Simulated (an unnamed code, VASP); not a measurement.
# Cross-check of LuBrO between VASP and the unnamed code, part 2 of 2

Wanted: the spread between two codes on one cell, functional and k mesh. The structure shown is the start of the unnamed-code relaxation below; VASP solves that cell, so the two are compared at the walk's first step.

VASP 6.6.1 and the unnamed code.

So far: The starting structure; the unnamed code: relaxation, PBEsol with D3(BJ).

**3. VASP: single point, PBEsol with D3(BJ), start cell**

Level of this step: PBEsol with D3(BJ), 4f electrons in the core; plane waves and PAW (Br, Lu_3, O) (VASP).

The same cell, functional, mesh and smearing now go to VASP, with its own data sets.

Lines of VASP's logs that name or quote its potential files are left out.

INCAR reads:

```
SYSTEM = LuBrO
PREC = Accurate
ENCUT = 520
EDIFF = 1E-06
NELM = 120
ISMEAR = -1
SIGMA = 0.02
LREAL = .FALSE.
ALGO = Normal
GGA = PS
IVDW = 12
NBANDS = 56
LORBIT = 11
LWAVE = .FALSE.
LCHARG = .FALSE.
ISIF = 2
LDIPOL = .TRUE.
IDIPOL = 3
DIPOL = 0.5 0.5 0.5
LVHAR = .TRUE.
LASPH = .TRUE.
GGA_COMPAT = .FALSE.
EFERMI = MIDGAP
NELMDL = -8
KPAR = 2
```

POSCAR reads:

```
LuBrO
1.0
    3.7646000000      0.0000000000      0.0000000000
    0.0000000000      3.7646000000      0.0000000000
    0.0000000000      0.0000000000     54.9000000000
Br Lu O
4 4 4
Direct
    0.5000000000      0.0000000000      0.3739748087
    0.0000000000      0.5000000000      0.4738576138
    0.5000000000      0.0000000000      0.5261423862
    0.0000000000      0.5000000000      0.6260251913
    0.0000000000      0.5000000000      0.4037144444
    0.5000000000      0.0000000000      0.4441179781
    0.0000000000      0.5000000000      0.5558820219
    0.5000000000      0.0000000000      0.5962855556
    0.5000000000      0.5000000000      0.4239162113
    0.0000000000      0.0000000000      0.4239162113
    0.5000000000      0.5000000000      0.5760837887
    0.0000000000      0.0000000000      0.5760837887
```

KPOINTS reads:

```
Automatic mesh
0
Gamma
6 6 1
0 0 0
```

PAW data sets: Br, Lu_3 and O (PBE family, release 64).

On the command line:

```sh
> mpirun -np 2 vasp_std
```

Numbers of over 12 decimals in the logs are rounded to 6 here.

The program printed:

```text
[banner, memory and clock lines left out]
running    2 mpi-ranks, on    1 nodes
 distrk:  each k-point on    1 cores,    2 groups
 distr:  one band on    1 cores,    1 groups

 POSCAR found type information on POSCAR BrLuO
 POSCAR found :  3 types and      12 ions
|                                                                             |
|               ----> ADVICE to this user running VASP <----                  |
|                                                                             |
|     You enforced a specific xc type in the INCAR file but a different       |
|     [... a line on the potential file left out ...]
|     I HOPE YOU KNOW WHAT YOU ARE DOING!                                     |
|                                                                             |

 LDA part: xc-table for (Slater+PW92), standard interpolation
|                                                                             |
|           W    W    AA    RRRRR   N    N  II  N    N   GGGG   !!!           |
|           W    W   A  A   R    R  NN   N  II  NN   N  G    G  !!!           |
|           W    W  A    A  R    R  N N  N  II  N N  N  G       !!!           |
|           W WW W  AAAAAA  RRRRR   N  N N  II  N  N N  G  GGG   !            |
|           WW  WW  A    A  R   R   N   NN  II  N   NN  G    G                |
|           W    W  A    A  R    R  N    N  II  N    N   GGGG   !!!           |
|                                                                             |
|     One of the lattice vectors is very long (>50 A), but AMIN is rather     |
|     large. This can spoil convergence since charge sloshing might occur     |
|     along the long lattice vector. If problems with convergence are         |
|     observed, try to decrease AMIN to a smaller value (e.g. 0.01).          |
|     Note: This warning only applies if the self-consistency cycle is        |
|     used.                                                                   |
|                                                                             |

 POSCAR, INCAR and KPOINTS ok, starting setup
 FFT: planning ... GRIDC
 FFT: planning ... GRID_SOFT
 FFT: planning ... GRID
 WAVECAR not read
 entering main loop
       N       E                     dE             d eps       ncg     rms          rms(c)
DAV:   1     0.125979090511E+04    0.12598E+04   -0.31537E+04  1720   0.129E+03
DAV:   2     0.283301529932E+03   -0.97649E+03   -0.92001E+03  2184   0.800E+02
DAV:   3    -0.378917938648E+02   -0.32119E+03   -0.30919E+03  2240   0.401E+02
DAV:   4    -0.910619591311E+02   -0.53170E+02   -0.52751E+02  2112   0.151E+02
DAV:   5    -0.940629202340E+02   -0.30010E+01   -0.29817E+01  2024   0.347E+01
DAV:   6    -0.943765629051E+02   -0.31364E+00   -0.31286E+00  2048   0.133E+01
DAV:   7    -0.944247975209E+02   -0.48235E-01   -0.48174E-01  2064   0.444E+00
DAV:   8    -0.944323336726E+02   -0.75362E-02   -0.75309E-02  2072   0.156E+00    0.538E+01
DAV:   9    -0.841796139644E+02    0.10253E+02   -0.54817E+01  2168   0.483E+01    0.396E+01
DAV:  10    -0.838164278930E+02    0.36319E+00   -0.33908E+00  1896   0.129E+01    0.112E+01
DAV:  11    -0.837657925999E+02    0.50635E-01   -0.41866E-01  2080   0.603E+00    0.132E+00
DAV:  12    -0.837771917766E+02   -0.11399E-01   -0.19425E-01  2040   0.281E+00    0.734E-01
DAV:  13    -0.837754330341E+02    0.17587E-02   -0.12528E-02  2112   0.131E+00    0.608E-01
DAV:  14    -0.837740635965E+02    0.13694E-02   -0.12076E-02  1992   0.598E-01    0.264E-01
[...]
DAV:  23    -0.837757676840E+02   -0.34625E-04   -0.31098E-06  1112   0.180E-02    0.421E-03
DAV:  24    -0.837758125695E+02   -0.44885E-04   -0.17534E-06  1096   0.214E-02    0.370E-03
DAV:  25    -0.837758330913E+02   -0.20522E-04   -0.15676E-06  1040   0.147E-02    0.210E-03
DAV:  26    -0.837758403392E+02   -0.72479E-05   -0.72932E-07   944   0.207E-02    0.155E-03
DAV:  27    -0.837758528704E+02   -0.12531E-04   -0.59106E-07   960   0.105E-02    0.720E-04
DAV:  28    -0.837758547860E+02   -0.19155E-05   -0.38072E-07   896   0.130E-02    0.520E-04
DAV:  29    -0.837758572286E+02   -0.24426E-05   -0.30720E-07   912   0.866E-03    0.408E-04
DAV:  30    -0.837758581686E+02   -0.94000E-06   -0.25283E-07   872   0.104E-02
   1 F= -.86273495E+02 E0= -.86273495E+02  d E =0.000000E+00
```

Hardware: 2 MPI ranks of Intel Xeon Platinum 8375C at 2.90GHz (Ice Lake), shared host.

From OUTCAR (step 3):

```text
ion  position               nearest neighbor table
   1  0.500  0.000  0.374-   5 3.12   5 3.12   5 3.12   5 3.12
   2  0.000  0.500  0.474-   6 3.12   6 3.12   6 3.12   6 3.12
   3  0.500  0.000  0.526-   7 3.12   7 3.12   7 3.12   7 3.12
   4  0.000  0.500  0.626-   8 3.12   8 3.12   8 3.12   8 3.12
   5  0.000  0.500  0.404-   9 2.18  10 2.18  10 2.18   9 2.18   1 3.12   1 3.12   1 3.12   1 3.12
                             6 3.47   6 3.47   6 3.47   6 3.47
   6  0.500  0.000  0.444-   9 2.18  10 2.18   9 2.18  10 2.18   2 3.12   2 3.12   2 3.12   2 3.12
                             5 3.47   5 3.47   5 3.47   5 3.47
   7  0.000  0.500  0.556-  11 2.18  12 2.18  12 2.18  11 2.18   3 3.12   3 3.12   3 3.12   3 3.12
                             8 3.47   8 3.47   8 3.47   8 3.47
   8  0.500  0.000  0.596-  11 2.18  12 2.18  11 2.18  12 2.18   4 3.12   4 3.12   4 3.12   4 3.12
                             7 3.47   7 3.47   7 3.47   7 3.47
   9  0.500  0.500  0.424-   6 2.18   6 2.18   5 2.18   5 2.18
  10  0.000  0.000  0.424-   6 2.18   6 2.18   5 2.18   5 2.18
  11  0.500  0.500  0.576-   7 2.18   7 2.18   8 2.18   8 2.18
  12  0.000  0.000  0.576-   7 2.18   7 2.18   8 2.18   8 2.18

  LATTYP: Found a simple tetragonal cell.
 ALAT       =     3.7646000000
 C/A-ratio  =    14.5832226531

 Subroutine GETGRP returns: Found 16 space group operations
 (whereof  8 operations were pure point group operations)

The static configuration has the point symmetry D_2d.
 The point group associated with its full space group is D_4h.

 Found     10 irreducible k-points:

   k-points           NKPTS =     10   k-points in BZ     NKDIM =     10   number of bands    NBANDS=     56

   dimension x,y,z NGX =    28 NGY =   28 NGZ =  420
   dimension x,y,z NGXF=    56 NGYF=   56 NGZF=  840

   ENCUT  =  520.0 eV  38.22 Ry    6.18 a.u.   7.00  7.00102.08*2*pi/ulx,y,z

   NELECT =      88.0000    total number of electrons

 k-points in reciprocal lattice and weights: Automatic mesh
   0.00000000  0.00000000  0.00000000       0.028
   0.16666667  0.00000000  0.00000000       0.111
   0.33333333  0.00000000  0.00000000       0.111
   0.50000000  0.00000000  0.00000000       0.056
   0.16666667  0.16666667  0.00000000       0.111
   0.33333333  0.16666667  0.00000000       0.222
   0.50000000  0.16666667  0.00000000       0.111
   0.33333333  0.33333333  0.00000000       0.111
   0.50000000  0.33333333  0.00000000       0.111
   0.50000000  0.50000000  0.00000000       0.028

 dipolmoment           0.000000      0.000000     -0.000000 electrons x Angstroem

 average (electrostatic) potential at core
       1 -68.5047       2 -68.5160       3 -68.5160       4 -68.5047       5 -37.4179
       6 -37.4113       7 -37.4113       8 -37.4179       9 -77.6639      10 -77.6639
      11 -77.6639      12 -77.6639

 E-fermi :  -2.5432

 k-point     1 :       0.0000    0.0000    0.0000
  band No.  band energies     occupation
    ...
     40      -4.7359      2.00000
     41      -4.7359      2.00000
     42      -4.7254      2.00000
     43      -4.6423      2.00000
     44      -4.6423      2.00000
     45      -0.4441      0.00000
     46      -0.3403      0.00000
     47      -0.3246      0.00000
     48      -0.0481      0.00000
     49       0.8585      0.00000
    ...

 k-point     2 :       0.1667    0.0000    0.0000
  band No.  band energies     occupation
    ...
     40      -5.0637      2.00000
     41      -4.9833      2.00000
     42      -4.8164      2.00000
     43      -4.7135      2.00000
     44      -4.6962      2.00000
     45       0.2031      0.00000
     46       0.2987      0.00000
     47       0.4252      0.00000
     48       0.5538      0.00000
     49       1.3536      0.00000
    ...

 k-point     3 :       0.3333    0.0000    0.0000
  band No.  band energies     occupation
    ...
     40      -5.1095      2.00000
     41      -5.0741      2.00000
     42      -5.0502      2.00000
     43      -4.8916      2.00000
     44      -4.8199      2.00000
     45       0.8972      0.00000
     46       0.9946      0.00000
     47       1.0011      0.00000
     48       1.1226      0.00000
     49       1.2918      0.00000
    ...

 Edisp (eV)   -2.49764

  Total      -9.74691    -9.74691    -6.29927     0.00000     0.00000     0.00000
  in kB     -20.07092   -20.07092   -12.97152     0.00000     0.00000     0.00000
  external pressure =      -17.70 kB  Pullay stress =        0.00 kB

  energy-cutoff  :      520.00
  volume of cell :      778.05
      direct lattice vectors                 reciprocal lattice vectors
     3.764600000  0.000000000  0.000000000     0.265632471  0.000000000  0.000000000
     0.000000000  3.764600000  0.000000000     0.000000000  0.265632471  0.000000000
     0.000000000  0.000000000 54.900000000     0.000000000  0.000000000  0.018214936

 POSITION                                       TOTAL-FORCE (eV/Angst)
 -----------------------------------------------------------------------------------
      1.88230      0.00000     20.53122        -0.000000      0.000000      0.121307
      0.00000      1.88230     26.01478        -0.000000      0.000000     -0.116982
      1.88230      0.00000     28.88522        -0.000000      0.000000      0.116982
      0.00000      1.88230     34.36878        -0.000000     -0.000000     -0.121307
      0.00000      1.88230     22.16392        -0.000000      0.000000      0.891164
      1.88230      0.00000     24.38208         0.000000      0.000000     -0.763346
      0.00000      1.88230     30.51792        -0.000000      0.000000      0.763346
      1.88230      0.00000     32.73608        -0.000000      0.000000     -0.891164
      1.88230      1.88230     23.27300         0.000000     -0.000000      0.005640
      0.00000      0.00000     23.27300        -0.000000      0.000000      0.005640
      1.88230      1.88230     31.62700        -0.000000      0.000000     -0.005640
      0.00000      0.00000     31.62700         0.000000      0.000000     -0.005640
 -----------------------------------------------------------------------------------
    total drift:                                0.000000     -0.000000     -0.000000

  FREE ENERGIE OF THE ION-ELECTRON SYSTEM (eV)
  ---------------------------------------------------
  free  energy   TOTEN  =       -86.2734949159 eV

  energy  without entropy=      -86.2734949159  energy(sigma->0) =      -86.27349492

 vacuum level on the upper side and lower side of the slab         2.489         2.489

 total charge
# of ion       s       p       d       tot
------------------------------------------
    1        1.599   3.255   0.008   4.862
    2        1.600   3.251   0.009   4.861
    3        1.600   3.251   0.009   4.861
    4        1.599   3.255   0.008   4.862
    5        0.356   6.663   1.116   8.136
    6        0.356   6.664   1.116   8.135
    7        0.356   6.664   1.116   8.135
    8        0.356   6.663   1.116   8.136
    9        1.553   3.522   0.000   5.074
   10        1.553   3.522   0.000   5.074
   11        1.553   3.522   0.000   5.074
   12        1.553   3.522   0.000   5.074
--------------------------------------------------
tot         14.034  53.753   4.499  72.287

[... 3 further parts left out ...]
```

The data set Lu_3 holds the 4f electrons frozen in the core, so no f bands or f moments appear.

**4. Side by side**

Known differences besides the potentials themselves: the unnamed code cuts the interaction across the vacuum, VASP repeats the sheet with a dipole correction (LDIPOL); the data sets hold 152 valence electrons in the unnamed code (on its PAW soft_1 files) and 88 in VASP; the cutoff is 420 eV in the unnamed code and 520 eV in VASP; the unnamed code makes its cores anew for this functional, VASP keeps those of its PBE data sets. Total energies have different zeros and are not compared.

Forces on 7 of the 12 atoms, those with the largest forces and the largest differences (eV/Å; atoms numbered as in POSCAR):

```csv
atom,"unnamed code x, y, z","VASP x, y, z"
Br1,"0.000, 0.000, 0.087","0.000, 0.000, 0.121"
Br3,"0.000, 0.000, 0.082","0.000, 0.000, 0.117"
Br4,"0.000, 0.000, -0.087","0.000, 0.000, -0.121"
Lu5,"0.000, 0.000, 0.368","0.000, 0.000, 0.891"
Lu6,"0.000, 0.000, -0.241","0.000, 0.000, -0.763"
Lu7,"0.000, 0.000, 0.241","0.000, 0.000, 0.763"
Lu8,"0.000, 0.000, -0.368","0.000, 0.000, -0.891"
```

The forces differ by 175 meV/Å r.m.s., which is 62.5 % of the r.m.s. force of 0.279 eV/Å (both taken over all components). Where the cell holds vacuum, a pressure given here is an average over it and none of the material.

**5. Other set-ups**

Further runs change the set-up of one program: the unnamed code's method, potentials or start, or VASP's data sets, cutoff or form of LDA. The table gives that difference for each run.

```csv
run,r.m.s. force difference (meV/Å)
as above,175
"VASP with the data sets Br, Lu and O",45
```

**6. Results**

| Item | Value |
| --- | --- |
| r.m.s. force difference (single point, PBEsol with D3(BJ), start cell) | 62 % of the r.m.s. force |

What this shows: The r.m.s. force difference is 62 % of the r.m.s. force (single point, PBEsol with D3(BJ), start cell), beyond the 3 % picked in this series as the mark of a large difference. The data sets hold unlike numbers of valence electrons (152 in the unnamed code and 88 in VASP), so part of the differences may come from the potentials. Single point, PBEsol with D3(BJ), start cell, VASP with the data sets Br, Lu and O: r.m.s. force difference goes from 175 to 45 meV/Å. Such differences can come from data sets, numerical settings and the points named under the comparisons, not from the functional's error against experiment.

[Lines on the potential files, build, host, timing and source positions are cut from VASP's logs without a mark.]

[Logs are printed without paths, hosts, clocks, repeated set-up lines and the standing remarks that a program may print on its own settings, such as how far it seeks lower states.]

[Hosts, paths, dates, database ids (printed as entryN), source tags and the programs' standing remarks are cut or masked in the printed files.]

[VASP runs that did not converge can be left out without a line of their own.]
